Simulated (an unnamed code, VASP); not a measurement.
# LiVCuO4: VASP beside the unnamed code

Wanted: the spread between two codes on one cell, functional and k mesh.

Calculated with the unnamed code; plane waves, with VASP 6.6.1 beside it; single point at PBE, DFT+U.

## Step 1: Starting point

Symmetry: Imma, No. 74, orthorhombic system. Conventional cell: a = 5.662 Å, b = 5.809 Å, c = 8.758 Å, α = 90.00°, β = 90.00°, γ = 90.00°. Nearest to Li lie 6 O at 2.11 to 2.18 Å. Nearest to V lie 4 O at 1.67 to 1.80 Å. Nearest to Cu lie 6 O at 1.97 to 2.41 Å. Nearest to O lie 1 V at 1.67 Å and 2 Li at 2.11 Å and 1 Cu at 2.41 Å. O has 1 V at 1.80 Å and 2 Cu at 1.97 Å and 1 Li at 2.18 Å nearest. Farther neighbours and most contacts between anions are not listed.

## Step 2: unnamed code: single point, PBE, DFT+U

The unnamed code runs on its default PAW (the set named soft_2) files.

A single point gives forces, pressure and levels at one fixed geometry, so differences don't come from the geometry; what else differs is listed under the comparison.

Input file input.yaml:

```yaml
crystal:
  lattice:
    - [-2.831, 2.9045, 4.379]
    - [2.831, -2.9045, 4.379]
    - [2.831, 2.9045, -4.379]
  atoms:
    - { symbol: Li, position: [0.0, 0.0, 0.5] }
    - { symbol: Li, position: [0.0, 0.5, 0.0] }
    - { symbol: V, position: [0.636, 0.386, 0.25], spin: 2.0 }
    - { symbol: V, position: [0.364, 0.614, 0.75], spin: 2.0 }
    - { symbol: Cu, position: [0.0, 0.0, 0.0], spin: -1.0 }
    - { symbol: Cu, position: [0.5, 0.0, 0.5], spin: -1.0 }
    - { symbol: O, position: [0.2912, 0.2748, 0.0164] }
    - { symbol: O, position: [0.7584, 0.2748, 0.4836] }
    - { symbol: O, position: [0.7088, 0.7252, 0.9836] }
    - { symbol: O, position: [0.2416, 0.7252, 0.5164] }
    - { symbol: O, position: [0.2493, 0.2345, 0.4852] }
    - { symbol: O, position: [0.2493, 0.7641, 0.0148] }
    - { symbol: O, position: [0.7507, 0.2359, 0.9852] }
    - { symbol: O, position: [0.7507, 0.7655, 0.5148] }
hamiltonian:
  xc: pbe
  pseudopotentials: { kind: paw }
  hubbard:
    sites: [{ species: V, l: d, u_eff: 3.2 }, { species: Cu, l: d, u_eff: 6.0 }]
magnetization:
  spin_polarized: true
kpoints:
  mp_grid: { grid: [6, 6, 6] }
scf:
  occupations: { method: fermi_dirac, width: 0.1 }
  n_extra_bands: 12
output:
  forces: true
  stress: true
  eigenvalues: true
  write_density: true
  write_potential: true
  elf: true
  volumetric_format: npy
```

Run with:

```bash
> dft run input.yaml --threads 4 --pin off --max-ram 9216MiB --backend cpu --events-out ev --progress --plain --runs-dir out
```

Numbers of over 12 decimals in the logs are rounded to 6 here.

The program printed:

```text
Warning: the band count 71 (scf.n_extra_bands) hosts the net moment |M| = 2.0000 μB (N_el = 118) but caps the reachable moment at 2·n_bands − N_el = 24.0000 μB, below the 76 bands that the automatic rule leaves for it — a moment growing past the seed, or the majority channel's smearing tail, pins there with fewer empty majority states than that count leaves; raise or omit scf.n_extra_bands unless the cap is intended
Li: projections on atomic orbitals take those of the free atom 1s2 2s1, of charge +0.00 (hamiltonian.pseudopotentials.projection_atoms); the dataset's partial waves leave at most 8.9e-11 of an orbital's norm unspanned inside its sphere
V: projections on atomic orbitals take those of the free atom [Ne] 3s2 3p6 3d3 4s2, of charge +0.00 (hamiltonian.pseudopotentials.projection_atoms); the dataset's partial waves leave at most 5.8e-7 of an orbital's norm unspanned inside its sphere
Cu: projections on atomic orbitals take those of the free atom [Ne] 3s2 3p6 3d10 4s1, of charge +0.00 (hamiltonian.pseudopotentials.projection_atoms); the dataset's partial waves leave at most 2.0e-6 of an orbital's norm unspanned inside its sphere
O: projections on atomic orbitals take those of the free atom [He] 2s2 2p4, of charge +0.00 (hamiltonian.pseudopotentials.projection_atoms); the dataset's partial waves leave at most 1.9e-8 of an orbital's norm unspanned inside its sphere
scf.n_extra_bands = 12 over 59 filled bands (N_el = 118.0): the run solves 71 bands
Engine: dft, aarch64-unknown-linux-gnu
Pseudopotentials: kind: paw
Pseudopotential: Li, paw, valence charge 3, recommended cutoff 420 eV (normal), Li.paw
Pseudopotential: V, paw, valence charge 13, recommended cutoff 420 eV (normal), V.paw
Pseudopotential: Cu, paw, valence charge 19, recommended cutoff 420 eV (normal), Cu.paw
Pseudopotential: O, paw, valence charge 6, recommended cutoff 420 eV (normal), O.paw
Functional definition: PBE
  parameter kappa = 0.804
  parameter beta = 0.066725
  exchange = pbe_x(kappa = kappa, mu = beta*pi^2/3)
  correlation = pbe_c(beta = beta)
Crystal: 14 atoms, lattice volume = 144.028 Å³
Basis set: ecut = 420 eV, 2795 PW (Γ), exchange–correlation on 80×80×80 points (8 copies of the dense FFT grid, shifted against one another)
Bands: 71, of which v1, the nominal top of the filled ones, is band 59 counted from 1 (58 counted from 0)
Symmetry: 8 space group operations
Space group: Imma (ITA 74), of the structure as read, at distance tolerance 5.2e-5 Å
Magnetic group: BNS 74.554 (UNI 652), of the structure as read, at distance tolerance 5.2e-5 Å
k-points: 46 of 216
Non-local potential: Li, projectors of the file, l = 0: 3, l = 1: 2, l = 2: 1
Non-local potential: V, projectors of the file, l = 0: 3, l = 1: 2, l = 2: 3, l = 3: 1
Non-local potential: Cu, projectors of the file, l = 0: 3, l = 1: 2, l = 2: 3, l = 3: 1
Non-local potential: O, projectors of the file, l = 0: 2, l = 1: 2, l = 2: 1
PAW form: soft (Blöchl's): semilocal exchange-correlation on the pseudo side does not see the compensation charge
PAW one-centre angular grid: Li, 110 points (default); XC on 64 Gauss nodes
PAW one-centre angular grid: V, 590 points (default); XC on 64 Gauss nodes
PAW one-centre angular grid: Cu, 590 points (default); XC on 64 Gauss nodes
PAW one-centre angular grid: O, 110 points (default); XC on 64 Gauss nodes
Initial density: superposition of atomic densities (chi_scale 0.1, normalization cell, long waves kept (reshape's long-wave potential 0.05 eV rms))
Starting moments: Σ|m| = 6 μB on 4 of 14 sites
Initial wavefunctions: pseudopotential atomic-orbital guess
Functional: x = pbe(κ = 0.804, μ = 0.219515), c = pbe(β = 0.066725)
SCF iter   1: F=—  HF=-24019.595591 eV  |F-HF|=—  |Δ(HF+E_count)|=         —  Δρ=1.10e-1 (↑1.10e-1 ↓6.31e-2)  dr2=1.26e1  dr2_m=6.46e0  M=-0.311 μB ∫|m|=3.506 μB  β_m=0.30  ethr=3.10e-3  ⟨swp⟩=5.9  Hψ=21937  notcnv=0
preconditioner: auto → Kerker (q_TF=auto, 2.639 Å⁻¹)  [metal: Δε(μ)=0.009 eV  Ē_g=10.050 eV  σ=0.100 eV  W_gap=0.02  n_scr=54 (ndim 8)  ℏωp=28.0 eV  f_vac=0.000  D(μ)=7.27/eV (n_scr^D=60)]
spin=Collinear: Kerker preconditioning applied to the charge; magnetization (m = ρ↑ − ρ↓) channel mixes plain (no charge-response kernel on spin).
SCF iter   2: F=—  HF=-24018.290344 eV  |F-HF|=—  |Δ(HF+E_count)|=    1.31e0  Δρ=5.16e-2 (↑5.16e-2 ↓5.08e-2)  dr2=2.15e0  dr2_m=2.84e0  M=-0.961 μB ∫|m|=3.551 μB  β_m=0.30  ethr=3.10e-3  ⟨swp⟩=2.1  Hψ=13750  notcnv=0  defer=300
SCF iter   3: F=—  HF=-24018.725783 eV  |F-HF|=—  |Δ(HF+E_count)|=   4.35e-1  Δρ=3.78e-2 (↑3.55e-2 ↓3.78e-2)  dr2=9.89e-1  dr2_m=1.48e0  M=-1.325 μB ∫|m|=3.550 μB  β_m=0.30  ethr=1.83e-3  ⟨swp⟩=2.2  Hψ=8722  notcnv=0  defer=282
SCF iter   4: F=—  HF=-24019.314420 eV  |F-HF|=—  |Δ(HF+E_count)|=   5.89e-1  Δρ=2.79e-2 (↑2.79e-2 ↓2.60e-2)  dr2=2.12e-1  dr2_m=8.80e-1  M=-1.692 μB ∫|m|=3.566 μB  β_m=0.30  ethr=8.38e-4  ⟨swp⟩=2.0  Hψ=10881  notcnv=0  defer=282
SCF iter   5: F=—  HF=-24019.810344 eV  |F-HF|=—  |Δ(HF+E_count)|=   4.96e-1  Δρ=2.66e-2 (↑2.66e-2 ↓2.04e-2)  dr2=3.27e-1  dr2_m=6.41e-1  M=-1.914 μB ∫|m|=3.506 μB  β_m=0.30  ethr=1.80e-4  ⟨swp⟩=2.5  Hψ=11088  notcnv=0  defer=277
[...]
spin-set hold released at iteration 8 (site moments contracting): the magnetisation degrees of freedom join the quasi-Newton model from the next iteration; the mixer history was flushed
SCF iter   9: F=—  HF=-24020.522858 eV  |F-HF|=—  |Δ(HF+E_count)|=   9.20e-2  Δρ=1.09e-2 (↑1.09e-2 ↓9.70e-3)  dr2=1.79e-2  dr2_m=1.38e-1  M=-1.998 μB ∫|m|=2.929 μB  β_m=0.49  ethr=1.34e-5  ⟨swp⟩=2.0  Hψ=10907  notcnv=0  defer=241
[...]
SCF iter  11: F=—  HF=-24020.741700 eV  |F-HF|=—  |Δ(HF+E_count)|=   2.69e-2  Δρ=5.02e-3 (↑5.02e-3 ↓3.98e-3)  dr2=5.97e-2  dr2_m=4.52e-3  M=-2.000 μB ∫|m|=2.153 μB  β_m=0.67  ethr=1.34e-5  ⟨swp⟩=2.1  Hψ=13455  notcnv=0  defer=97
SCF iter  12: F=—  HF=-24020.727309 eV  |F-HF|=—  |Δ(HF+E_count)|=   1.44e-2  Δρ=1.73e-3 (↑1.73e-3 ↓7.28e-4)  dr2=3.35e-3  dr2_m=1.40e-3  M=-2.000 μB ∫|m|=2.136 μB  β_m=0.84  ethr=1.34e-5  ⟨swp⟩=2.0  Hψ=13404  notcnv=0  defer=99
SCF iter  13: F=—  HF=-24020.730366 eV  |F-HF|=—  |Δ(HF+E_count)|=   3.06e-3  Δρ=1.38e-3 (↑8.42e-4 ↓1.38e-3)  dr2=5.21e-3  dr2_m=5.15e-4  M=-2.000 μB ∫|m|=2.125 μB  β_m=0.89  ethr=2.84e-6  ⟨swp⟩=2.0  Hψ=11556  notcnv=0  defer=99
SCF iter  14: F=—  HF=-24020.731146 eV  |F-HF|=—  |Δ(HF+E_count)|=   7.80e-4  Δρ=1.49e-3 (↑1.49e-3 ↓4.97e-4)  dr2=4.34e-3  dr2_m=3.58e-4  M=-2.000 μB ∫|m|=2.117 μB  β_m=0.77  ethr=2.84e-6  ⟨swp⟩=2.0  Hψ=10736  notcnv=0  defer=99
SCF iter  15: F=—  HF=-24020.730380 eV  |F-HF|=—  |Δ(HF+E_count)|=   7.67e-4  Δρ=2.27e-4 (↑1.86e-4 ↓2.27e-4)  dr2=1.37e-4  dr2_m=2.21e-5  M=-2.000 μB ∫|m|=2.116 μB  β_m=0.83  ethr=2.84e-6  ⟨swp⟩=2.0  Hψ=11693  notcnv=0  defer=99
SCF iter  16: F=—  HF=-24020.730412 eV  |F-HF|=—  |Δ(HF+E_count)|=   3.26e-5  Δρ=1.05e-4 (↑9.55e-5 ↓1.05e-4)  dr2=3.25e-5  dr2_m=3.14e-6  M=-2.000 μB ∫|m|=2.114 μB  β_m=0.87  ethr=1.16e-7  ⟨swp⟩=2.0  Hψ=10335  notcnv=0  defer=99
SCF iter  17: F=—  HF=-24020.730418 eV  |F-HF|=—  |Δ(HF+E_count)|=   5.71e-6  Δρ=2.81e-5 (↑2.81e-5 ↓1.94e-5)  dr2=4.48e-6  dr2_m=1.91e-7  M=-2.000 μB ∫|m|=2.114 μB  β_m=0.90  ethr=2.76e-8  ⟨swp⟩=2.0  Hψ=10205  notcnv=0  defer=99
SCF iter  18: F=—  HF=-24020.730418 eV  |F-HF|=—  |Δ(HF+E_count)|=   3.83e-8  Δρ=1.32e-5 (↑1.16e-5 ↓1.32e-5)  dr2=1.35e-6  dr2_m=1.72e-8  M=-2.000 μB ∫|m|=2.114 μB  β_m=0.95  ethr=3.79e-9  ⟨swp⟩=2.0  Hψ=9465  notcnv=0  defer=99
SCF iter  19: F=—  HF=-24020.730418 eV  |F-HF|=—  |Δ(HF+E_count)|=   2.71e-8  Δρ=5.83e-6 (↑4.75e-6 ↓5.83e-6)  dr2=3.15e-7  dr2_m=5.38e-9  M=-2.000 μB ∫|m|=2.114 μB  β_m=0.97  ethr=1.15e-9  ⟨swp⟩=2.6  Hψ=10324  notcnv=0  defer=99
SCF iter  20: F=-24020.730418 eV  HF=-24020.730418 eV  |F-HF|=2.73e-8  |Δ(HF+E_count)|=   3.26e-8  Δρ=3.60e-6 (↑3.60e-6 ↓1.61e-6)  dr2=4.48e-8  dr2_m=2.63e-9  M=-2.000 μB ∫|m|=2.114 μB  ethr=8.47e-11  ⟨swp⟩=11.1  Hψ=39768  notcnv=0
SCF 1 converged in 20 iterations: F = -24020.730418 eV  dr2 = 4.48e-8
  greatest PAW one-centre occupation: 1.000 electrons in one spin orbital (limit 2), on the Cu atom at site 5 (counted from 0), in its partial waves of l = 0
SCF converged after 20 iterations
Magnetization: -1.9998 μB (58.0001 up, 59.9999 down)
Absolute magnetization: 2.0852 μB (∫|ρ↑−ρ↓|, with the PAW one-centre terms)
Spin contamination: 0.0044 ħ² per cell (⟨S²⟩ above its minimum at these occupations)
Per-site moments (μB) at R_I (Å): [(-0.000128997, 0.869742), (-0.000128997, 0.869742), (-0.018880, 0.688994), (-0.018880, 0.688994), (-0.674871, 0.812792), (-0.674871, 0.812792), (-0.012946, 0.688994), (-0.012946, 0.688994), (-0.012946, 0.688994), (-0.012946, 0.688994), (-0.110912, 0.744445), (-0.110912, 0.744445), (-0.110912, 0.744445), (-0.110912, 0.744445)]
Free energy (F): -24020.730418 eV
Harris-Foulkes:  -24020.730418 eV  (|F-HF|=2.73e-8)
Internal energy: -24020.730164 eV  (E = F + TS)
E sigma→0 (E₀):  -24020.730291 eV
Entropy (-TS):   -0.000254 eV (-0.018 meV/atom)
Fermi energy:    8.095030 eV
--- Per-component energies (eV) ---
  E_band       = -1784.449675
  E_kinetic    = 2708.624063
  E_local      = -16520.938939  (includes V_loc(G=0)·N_el)
  E_nonlocal   = 994.118691
  E_hartree    = 7004.367221
  E_xc         = -1049.167079
  E_vxc        = -1338.936479  (∫ρ·V_xc dr)
  E_hubbard    = 8.678378  (on-site DFT+U / exact-exchange correction)
  E_vhub       = -48.802916  (the Hubbard potential's part of the band-sum identity)
  E_paw        = -6845.299470  (= ΣΔE_a)
  E_vpaw       = -1587.286459  (= ΣTr[D̂ρ^β])
  E_aug_tail   = 0.020822  (compensation charges beyond the density's cutoff)
  E_ewald      = -10321.133850
  E_smearing   = -0.000254  (= −TS)
  E_closure    = -0.000000  (closes the sum)
  Σ components = -24020.730418   (vs F -24020.730418, Δ=0.00e0)
--- Forces (eV/Å), atoms counted from 1 ---
  atom   1  Li     0.00000000     0.00000000    -0.00000000
  atom   2  Li    -0.00000000    -0.00000000     0.00000000
  atom   3  V      0.00000000     0.00000000    -0.02482013
  atom   4  V     -0.00000000    -0.00000000     0.02482013
  atom   5  Cu     0.00000000    -0.00000000     0.00000000
  atom   6  Cu     0.00000000     0.00000000    -0.00000000
  atom   7  O      0.00000000    -0.25713539    -0.01913304
  atom   8  O     -0.00000000     0.25713539    -0.01913304
  atom   9  O     -0.00000000     0.25713539     0.01913304
  atom  10  O      0.00000000    -0.25713539     0.01913304
  atom  11  O      0.25035766    -0.00000000    -0.11373466
  atom  12  O     -0.25035766    -0.00000000    -0.11373466
  atom  13  O      0.25035766     0.00000000     0.11373466
  atom  14  O     -0.25035766     0.00000000     0.11373466
  max |Σ_I F_I| component: 5.55e-17 eV/Å
--- Stress (GPa, compression-positive) ---
        4.622793       0.000000       0.000000
        0.000000       4.630991      -0.000000
        0.000000      -0.000000       3.653548
  P = ⅓ Tr σ = 4.3024 GPa (43.024 kbar)
--- Band table (eV; the first three rows and the last of 92) ---
  k-point 0 ↑: bands = [... 55 lower, 6.4259, 6.4996, 7.3286, 9.0646, 9.3088, 10.2071, 10.3088, 10.7056, ... 8 higher]
  k-point 1 ↑: bands = [... 55 lower, 6.4018, 6.4297, 7.2105, 9.0512, 9.2633, 10.3222, 10.3593, 10.7173, ... 8 higher]
  k-point 2 ↑: bands = [... 55 lower, 6.3448, 6.5837, 6.9310, 9.0258, 9.1028, 10.3874, 10.6322, 10.6420, ... 8 higher]
  k-point 45 ↓: bands = [... 55 lower, 6.0042, 6.2281, 6.3398, 7.0912, 7.1231, 10.3013, 10.4834, 10.7669, ... 8 higher]
Occupation matrices written to <dir>
```

Wall time 47 s (4 threads of Arm Neoverse V1, shared host); peak memory 1.3 GiB; 3 min of CPU time.

The column dr2 measures how far the density is from self-consistency, as an energy; F and HF (Harris–Foulkes) agree once it is small.

The run ends at a pressure of 4.30 GPa, with forces up to 0.27 eV/Å.

[end of part 1 of 2]

[Lines on the potential files, build, host, timing and source positions are cut from VASP's logs without a mark.]

[Logs are printed without paths, hosts, clocks, repeated set-up lines and the standing remarks that a program may print on its own settings, such as how far it seeks lower states.]

[Hosts, paths, dates, database ids (printed as entryN), source tags and the programs' standing remarks are cut or masked in the printed files.]
